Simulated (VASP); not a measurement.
# NaSe (P6_3/mmc) in VASP: a series of runs

Runs on NaSe. Level: PBEsol. Tasks: single point, relaxation of cell and atoms.

Everything below comes from runs of VASP 6.6.1. Logs are shortened: lines on timing, memory, paths and dates and some standing lists are left out, and cuts for length are marked.

## Step 1: The cell of the first run

The structure is hexagonal, space group P6_3/mmc (No. 194). The conventional cell has a = 4.658 Å, b = 4.658 Å, c = 10.542 Å, α = 90.00°, β = 90.00°, γ = 120.00°. Na (site symmetry -3m) has 6 Se at 3.04 Å and 6 Na at 3.77 Å within 4.0 Å. Within 4.1 Å of Na (site symmetry -6m2) lie 8 Se at 2.96 to 4.04 Å and 6 Na at 3.77 Å. Within 3.2 Å of Se (site symmetry 3m) lie 1 Se at 2.45 Å and 6 Na at 2.96 to 3.04 Å.

## Step 2: Single point, PBEsol

The input, INCAR:

```
SYSTEM = NaSe
ALGO     = Normal         ! electronic algorithm
EDIFF    = 1E-6           ! SCF threshold, eV
ENCUT    = 520            ! plane-wave cutoff, eV
GGA      = PS             ! functional
ISIF     = 2              ! what is computed and relaxed
ISMEAR   = 1              ! smearing method
LASPH    = .TRUE.         ! aspherical terms in the spheres
LCHARG   = .FALSE.        ! write CHGCAR
LREAL    = .FALSE.        ! projectors in reciprocal space
LWAVE    = .FALSE.        ! write WAVECAR
NBANDS   = 36             ! bands
NELM     = 60             ! most SCF steps
PREC     = Accurate       ! precision mode
SIGMA    = 0.02           ! smearing width, eV
```

The input, KPOINTS:

```
k-points
0
G
  6 6 2
  0 0 0
```

The input, POSCAR:

```
NaSe
1.0
    4.6579570137     -0.0000000029      0.0000000000
   -2.3289785044      4.0339091051      0.0000000000
    0.0000000000      0.0000000000     10.5415578332
Na Se
4 4
Direct
    0.0000000000      0.0000000000      0.0000000000
    0.0000000000      0.0000000000      0.5000000000
    0.3333333333      0.6666666667      0.2500000000
    0.6666666667      0.3333333333      0.7500000000
    0.3333333333      0.6666666667      0.6336895317
    0.6666666667      0.3333333333      0.1336895317
    0.6666666667      0.3333333333      0.3663104683
    0.3333333333      0.6666666667      0.8663104683
```

Potentials or basis: VASP PAW PBE potentials, release 64 (Na_pv, Se).

Started as:

```console
cat potpaw_PBE.64/Na_pv/POTCAR potpaw_PBE.64/Se/POTCAR > POTCAR
mpirun -np 1 vasp_std > vasp.out
```

OUTCAR:

```text
SYSTEM = NaSe
   EDIFF = 1E-6
   ENCUT = 520
   GGA = PS
   ISIF = 2
   ISMEAR = 1
   LASPH = .TRUE.
   LREAL = .FALSE.
   NELM = 60
   PREC = Accurate

 ion  position               nearest neighbor table
   1  0.000  0.000  0.000-
   2  0.000  0.000  0.500-
   3  0.333  0.667  0.250-
   4  0.667  0.333  0.750-
   5  0.333  0.667  0.634-   8 2.45
   6  0.667  0.333  0.134-   7 2.45
   7  0.667  0.333  0.366-   6 2.45
   8  0.333  0.667  0.866-   5 2.45

  LATTYP: Found a hexagonal cell.
 ALAT       =     4.6579570137
 C/A-ratio  =     2.2631290504

  Lattice vectors:

 A1 = (   4.6579570137,  -0.0000000029,   0.0000000000)
 A2 = (  -2.3289785044,   4.0339091051,   0.0000000000)
 A3 = (   0.0000000000,   0.0000000000,  10.5415578332)

Analysis of symmetry for initial positions (statically):
=====================================================================
 Subroutine PRICEL returns:
 Original cell was already a primitive cell.

 Routine SETGRP: Setting up the symmetry group for a
 hexagonal supercell.

 Subroutine GETGRP returns: Found 24 space group operations
 (whereof 12 operations were pure point group operations)
 out of a pool of 24 trial point group operations.

The static configuration has the point symmetry D_3d.
 The point group associated with its full space group is D_6h.

Analysis of symmetry for dynamics (positions and initial velocities):
=====================================================================
 Subroutine PRICEL returns:
 Original cell was already a primitive cell.

 Routine SETGRP: Setting up the symmetry group for a
 hexagonal supercell.

 Subroutine GETGRP returns: Found 24 space group operations
 (whereof 12 operations were pure point group operations)
 out of a pool of 24 trial point group operations.

The dynamic configuration has the point symmetry D_3d.
 The point group associated with its full space group is D_6h.

 Subroutine INISYM returns: Found 24 space group operations
 (whereof 12 operations are pure point group operations),
 and found     1 'primitive' translations

----------------------------------------------------------------------------------------

                                     Primitive cell

  volume of cell :     198.0735

  direct lattice vectors                    reciprocal lattice vectors
     4.657957014 -0.000000003  0.000000000     0.214686395  0.123949248  0.000000000
    -2.328978504  4.033909105  0.000000000     0.000000000  0.247898496  0.000000000
     0.000000000  0.000000000 10.541557833     0.000000000  0.000000000  0.094862639

  length of vectors
     4.657957014  4.657957014 10.541557833     0.247898496  0.247898496  0.094862639

  position of ions in fractional coordinates (direct lattice)
     0.000000000  0.000000000  0.000000000
     0.000000000  0.000000000  0.500000000
     0.333333333  0.666666667  0.250000000
     0.666666667  0.333333333  0.750000000
     0.333333333  0.666666667  0.633689532
     0.666666667  0.333333333  0.133689532
     0.666666667  0.333333333  0.366310468
     0.333333333  0.666666667  0.866310468

  ion indices of the primitive-cell ions
   primitive index   ion index
                 1           1
                 2           2
                 3           3
                 4           4
                 5           5
                 6           6
                 7           7
                 8           8

----------------------------------------------------------------------------------------

 KPOINTS: k-points

Automatic generation of k-mesh.
 Grid dimensions read from file:
 generate k-points for:    6    6    2

 Generating k-lattice:

  Cartesian coordinates                     Fractional coordinates (reciprocal lattice)
     0.035781066  0.020658208  0.000000000     0.166666667  0.000000000  0.000000000
     0.000000000  0.041316416  0.000000000     0.000000000  0.166666667  0.000000000
     0.000000000  0.000000000  0.047431320     0.000000000  0.000000000  0.500000000

  Length of vectors
     0.041316416  0.041316416  0.047431320

  Shift w.r.t. Gamma in fractional coordinates (k-lattice)
     0.000000000  0.000000000  0.000000000

 Subroutine IBZKPT returns following result:
 ===========================================

 Found     14 irreducible k-points:

 Following reciprocal coordinates:
            Coordinates               Weight
  0.000000  0.000000  0.000000      1.000000
  0.166667  0.000000  0.000000      6.000000
  0.333333  0.000000  0.000000      6.000000
  0.500000  0.000000  0.000000      3.000000
  0.166667  0.166667  0.000000      6.000000
  0.333333  0.166667  0.000000     12.000000
  0.333333  0.333333  0.000000      2.000000
  0.000000  0.000000  0.500000      1.000000
  0.166667  0.000000  0.500000      6.000000
  0.333333  0.000000  0.500000      6.000000
  0.500000  0.000000  0.500000      3.000000
  0.166667  0.166667  0.500000      6.000000
  0.333333  0.166667  0.500000     12.000000
  0.333333  0.333333  0.500000      2.000000
   k-points           NKPTS =     14   k-points in BZ     NKDIM =     14   number of bands    NBANDS=     36
   number of dos      NEDOS =    301   number of ions     NIONS =      8
   total plane-waves  NPLWV = 103680
   dimension x,y,z NGX =    36 NGY =   36 NGZ =   80
   dimension x,y,z NGXF=    72 NGYF=   72 NGZF=  160
   ions per type =               4   4
   NGX,Y,Z   is equivalent  to a cutoff of  12.85, 12.85, 12.62 a.u.
   NGXF,Y,Z  is equivalent  to a cutoff of  25.70, 25.70, 25.23 a.u.
 SYSTEM =  NaSe
   PREC   = accura    normal or accurate (medium, high low for compatibility)
   ISTART =      0    job   : 0-new  1-cont  2-samecut
   ICHARG =      2    charge: 1-file 2-atom 10-const
   ISPIN  =      1    spin polarized calculation?
   LNONCOLLINEAR =      F non collinear calculations
   LSORBIT =      F    spin-orbit coupling
   LASPH  =      T    aspherical Exc in radial PAW
   ENCUT  =  520.0 eV  38.22 Ry    6.18 a.u.   8.66  8.66 19.60*2*pi/ulx,y,z
   NELM   =     60;   NELMIN=  2; NELMDL= -5     # of ELM steps
   EDIFF  = 0.1E-05   stopping-criterion for ELM
   LREAL  =      F    real-space projection
   EDIFFG = 0.1E-04   stopping-criterion for IOM
   NSW    =      0    number of steps for IOM
   IBRION =     -1    ionic relax: 0-MD 1-quasi-New 2-CG
   NFREE  =      0    steps in history (QN), initial steepest desc. (CG)
   ISIF   =      2    stress and relaxation
   ISYM   =      2    0-nonsym 1-usesym 2-fastsym
   POTIM  = 0.5000    time-step for ionic-motion
   TEBEG  =    0.0;   TEEND  =   0.0 temperature during run
   PSTRESS=    0.0 pullay stress
   NELECT =      52.0000    total number of electrons
   NUPDOWN=      -1.0000    fix difference up-down
   EMIN   =  10.00;   EMAX   =-10.00  energy-range for DOS
   EFERMI =   0.00;   METHOD = LEGACY
   ISMEAR =     1;   SIGMA  =   0.02  broadening in eV -4-tet -1-fermi 0-gaus
   EFERMI_NEDOS =   21; number of points for ismear=-14 and -15
   IALGO  =     38    algorithm
   IMIX   =      4    mixing-type and parameters
     AMIX     =   0.40;   BMIX     =  1.00
     AMIX_MAG =   1.60;   BMIX_MAG =  1.00
  volume/ion in A,a.u.               =      24.76       167.08
  Fermi-wavevector in a.u.,A,eV,Ry     =   1.048256  1.980916 14.950620  1.098840
  Thomas-Fermi vector in A             =   2.183170
   LORBIT       =      0    0 simple, 1 ext, 2 COOP (PROOUT), +10 PAW based schemes
   GGA     = PS    functional components
   LHFCALC =     F    Hartree Fock is set to
   AEXX    =    0.0000 exact exchange contribution
   IVDW    =     0    specifies the selected vdW correction
   LEPSILON=     F    determine dielectric tensor
   LRPA    =     F    only Hartree local field effects (RPA)
 non-spin polarized calculation
 Methfessel and Paxton  Order N= 1 SIGMA  =   0.02
  energy-cutoff  :      520.00
  volume of cell :      198.07
 maximum number of plane-waves:      5352
 NGX is ok and might be reduce to    36
   NGX = 17   NGY = 17   NGZ = 39

 number of electron      51.9999982 magnetization

 Free energy of the ion-electron system (eV)
  ---------------------------------------------------
  ext. energy  EPLUGINS =         0.00000000
  ---------------------------------------------------
  free energy    TOTEN  =       -27.42919160 eV

  energy without entropy =      -27.42933092  energy(sigma->0) =      -27.42923804

 E-fermi :   1.5707     XC(G=0):  -8.4129

 val. band max:        1.5576945027   @ k =   0.0000   0.0000   0.0000
 cond. band min:       2.0053740360   @ k =   0.0000   0.0000   0.0000
 fundamental gap:      0.4476795333
 Fermi energy:         1.5706658154

 k-point     1 :       0.0000    0.0000    0.0000
  band No.  band energies     occupation
      1     -21.6888      2.00000
      2     -21.6888      2.00000
      3     -21.6887      2.00000
      4     -21.6887      2.00000
      5     -21.6824      2.00000
      6     -21.6810      2.00000
[... 28 lines left out ...]
     35       7.5541      0.00000
     36       7.5542      0.00000

 k-point     2 :       0.1667    0.0000    0.0000
  band No.  band energies     occupation
      1     -21.6908      2.00000
      2     -21.6904      2.00000
      3     -21.6892      2.00000
      4     -21.6889      2.00000
      5     -21.6818      2.00000
      6     -21.6810      2.00000
[... 28 lines left out ...]
     35       7.7380      0.00000
     36       7.9978      0.00000

 k-point     3 :       0.3333    0.0000    0.0000
  band No.  band energies     occupation
      1     -21.6948      2.00000
      2     -21.6938      2.00000
      3     -21.6899      2.00000
      4     -21.6895      2.00000
      5     -21.6811      2.00000
      6     -21.6803      2.00000
[... 28 lines left out ...]
     35       8.1043      0.00000
     36       8.3915      0.00000

 k-point     4 :       0.5000    0.0000    0.0000
  band No.  band energies     occupation
      1     -21.6968      2.00000
      2     -21.6955      2.00000
      3     -21.6903      2.00000
      4     -21.6898      2.00000
      5     -21.6811      2.00000
      6     -21.6796      2.00000
[... 28 lines left out ...]
     35       8.4598      0.00000
     36       8.5898      0.00000

 k-point     5 :       0.1667    0.1667    0.0000
  band No.  band energies     occupation
      1     -21.6935      2.00000
      2     -21.6927      2.00000
      3     -21.6898      2.00000
      4     -21.6898      2.00000
      5     -21.6809      2.00000
      6     -21.6808      2.00000
[... 265 lines left out ...]
 k-point    12 :       0.1667    0.1667    0.5000
  band No.  band energies     occupation
      1     -21.6931      2.00000
      2     -21.6931      2.00000
      3     -21.6898      2.00000
      4     -21.6898      2.00000
      5     -21.6808      2.00000
      6     -21.6808      2.00000
[... 28 lines left out ...]
     35       7.9313      0.00000
     36       7.9313      0.00000

 k-point    13 :       0.3333    0.1667    0.5000
  band No.  band energies     occupation
      1     -21.6955      2.00000
      2     -21.6955      2.00000
      3     -21.6908      2.00000
      4     -21.6908      2.00000
      5     -21.6803      2.00000
      6     -21.6803      2.00000
[... 28 lines left out ...]
     35       8.4237      0.00000
     36       8.4237      0.00000

 k-point    14 :       0.3333    0.3333    0.5000
  band No.  band energies     occupation
      1     -21.6955      2.00000
      2     -21.6955      2.00000
      3     -21.6919      2.00000
      4     -21.6919      2.00000
      5     -21.6801      2.00000
      6     -21.6801      2.00000
[... 28 lines left out ...]
     35       8.5852      0.00000
     36       8.5852      0.00000

------------------------ aborting loop because EDIFF is reached ----------------------------------------

  FORCE on cell =-STRESS in cart. coord.  units (eV):
  Direction    XX          YY          ZZ          XY          YZ          ZX
  --------------------------------------------------------------------------------------
  -------------------------------------------------------------------------------------
  Total        0.0827036      0.0827036      0.2129091     -0.0000000     -0.0000000     -0.0000000
  in kB        0.6689729      0.6689729      1.7221792     -0.0000000     -0.0000000     -0.0000000
  external PRESSURE =       1.0200417 kB  Pullay stress =       0.0000000 kB

 VOLUME and BASIS-vectors are now :
 -----------------------------------------------------------------------------
  energy-cutoff  :      520.00
  volume of cell :      198.07
      direct lattice vectors                 reciprocal lattice vectors
     4.657957014 -0.000000003  0.000000000     0.214686395  0.123949248  0.000000000
    -2.328978504  4.033909105  0.000000000     0.000000000  0.247898496  0.000000000
     0.000000000  0.000000000 10.541557833     0.000000000  0.000000000  0.094862639

 POSITION                                       TOTAL-FORCE (eV/Angst)
 -----------------------------------------------------------------------------------
      0.00000      0.00000      0.00000        -0.000000     -0.000000      0.000000
      0.00000      0.00000      5.27078        -0.000000     -0.000000      0.000000
      0.00000      2.68927      2.63539         0.000000      0.000000      0.000000
      2.32898      1.34464      7.90617        -0.000000     -0.000000      0.000000
      0.00000      2.68927      6.68007        -0.000000     -0.000000     -0.030898
      2.32898      1.34464      1.40930         0.000000      0.000000     -0.030898
      2.32898      1.34464      3.86148        -0.000000     -0.000000      0.030898
      0.00000      2.68927      9.13226        -0.000000     -0.000000      0.030898
 -----------------------------------------------------------------------------------
    total drift:                               -0.000000      0.000000     -0.000000

  FREE ENERGIE OF THE ION-ELECTRON SYSTEM (eV)
  ---------------------------------------------------
  free  energy   TOTEN  =       -27.4291915977 eV

  energy  without entropy=      -27.4293309195  energy(sigma->0) =      -27.42923804
```

Wall time 2 min (1 thread of Oxide Virtual Turin-like, shared host); peak memory 0.3 GiB.

Results:

```yaml
Free_energy: -27.4292 eV
Pressure: 0.1 GPa
Largest_force: 0.031 eV/Å
Band_gap_on_the_k_mesh: 0.45 eV
```

Forces in eV/Å, atoms in the order of the input:
```
Na   0.000  0.000  0.000
Na   0.000  0.000  0.000
Na   0.000  0.000  0.000
Na   0.000  0.000  0.000
Se   0.000  0.000 -0.031
Se   0.000  0.000 -0.031
Se   0.000  0.000  0.031
Se   0.000  0.000  0.031
```

Caveat: semilocal functionals underestimate gaps, and a narrow one can read as zero; the PAW data sets were made with another functional, which shifts forces and pressure a little.

[end of part 1 of 2]
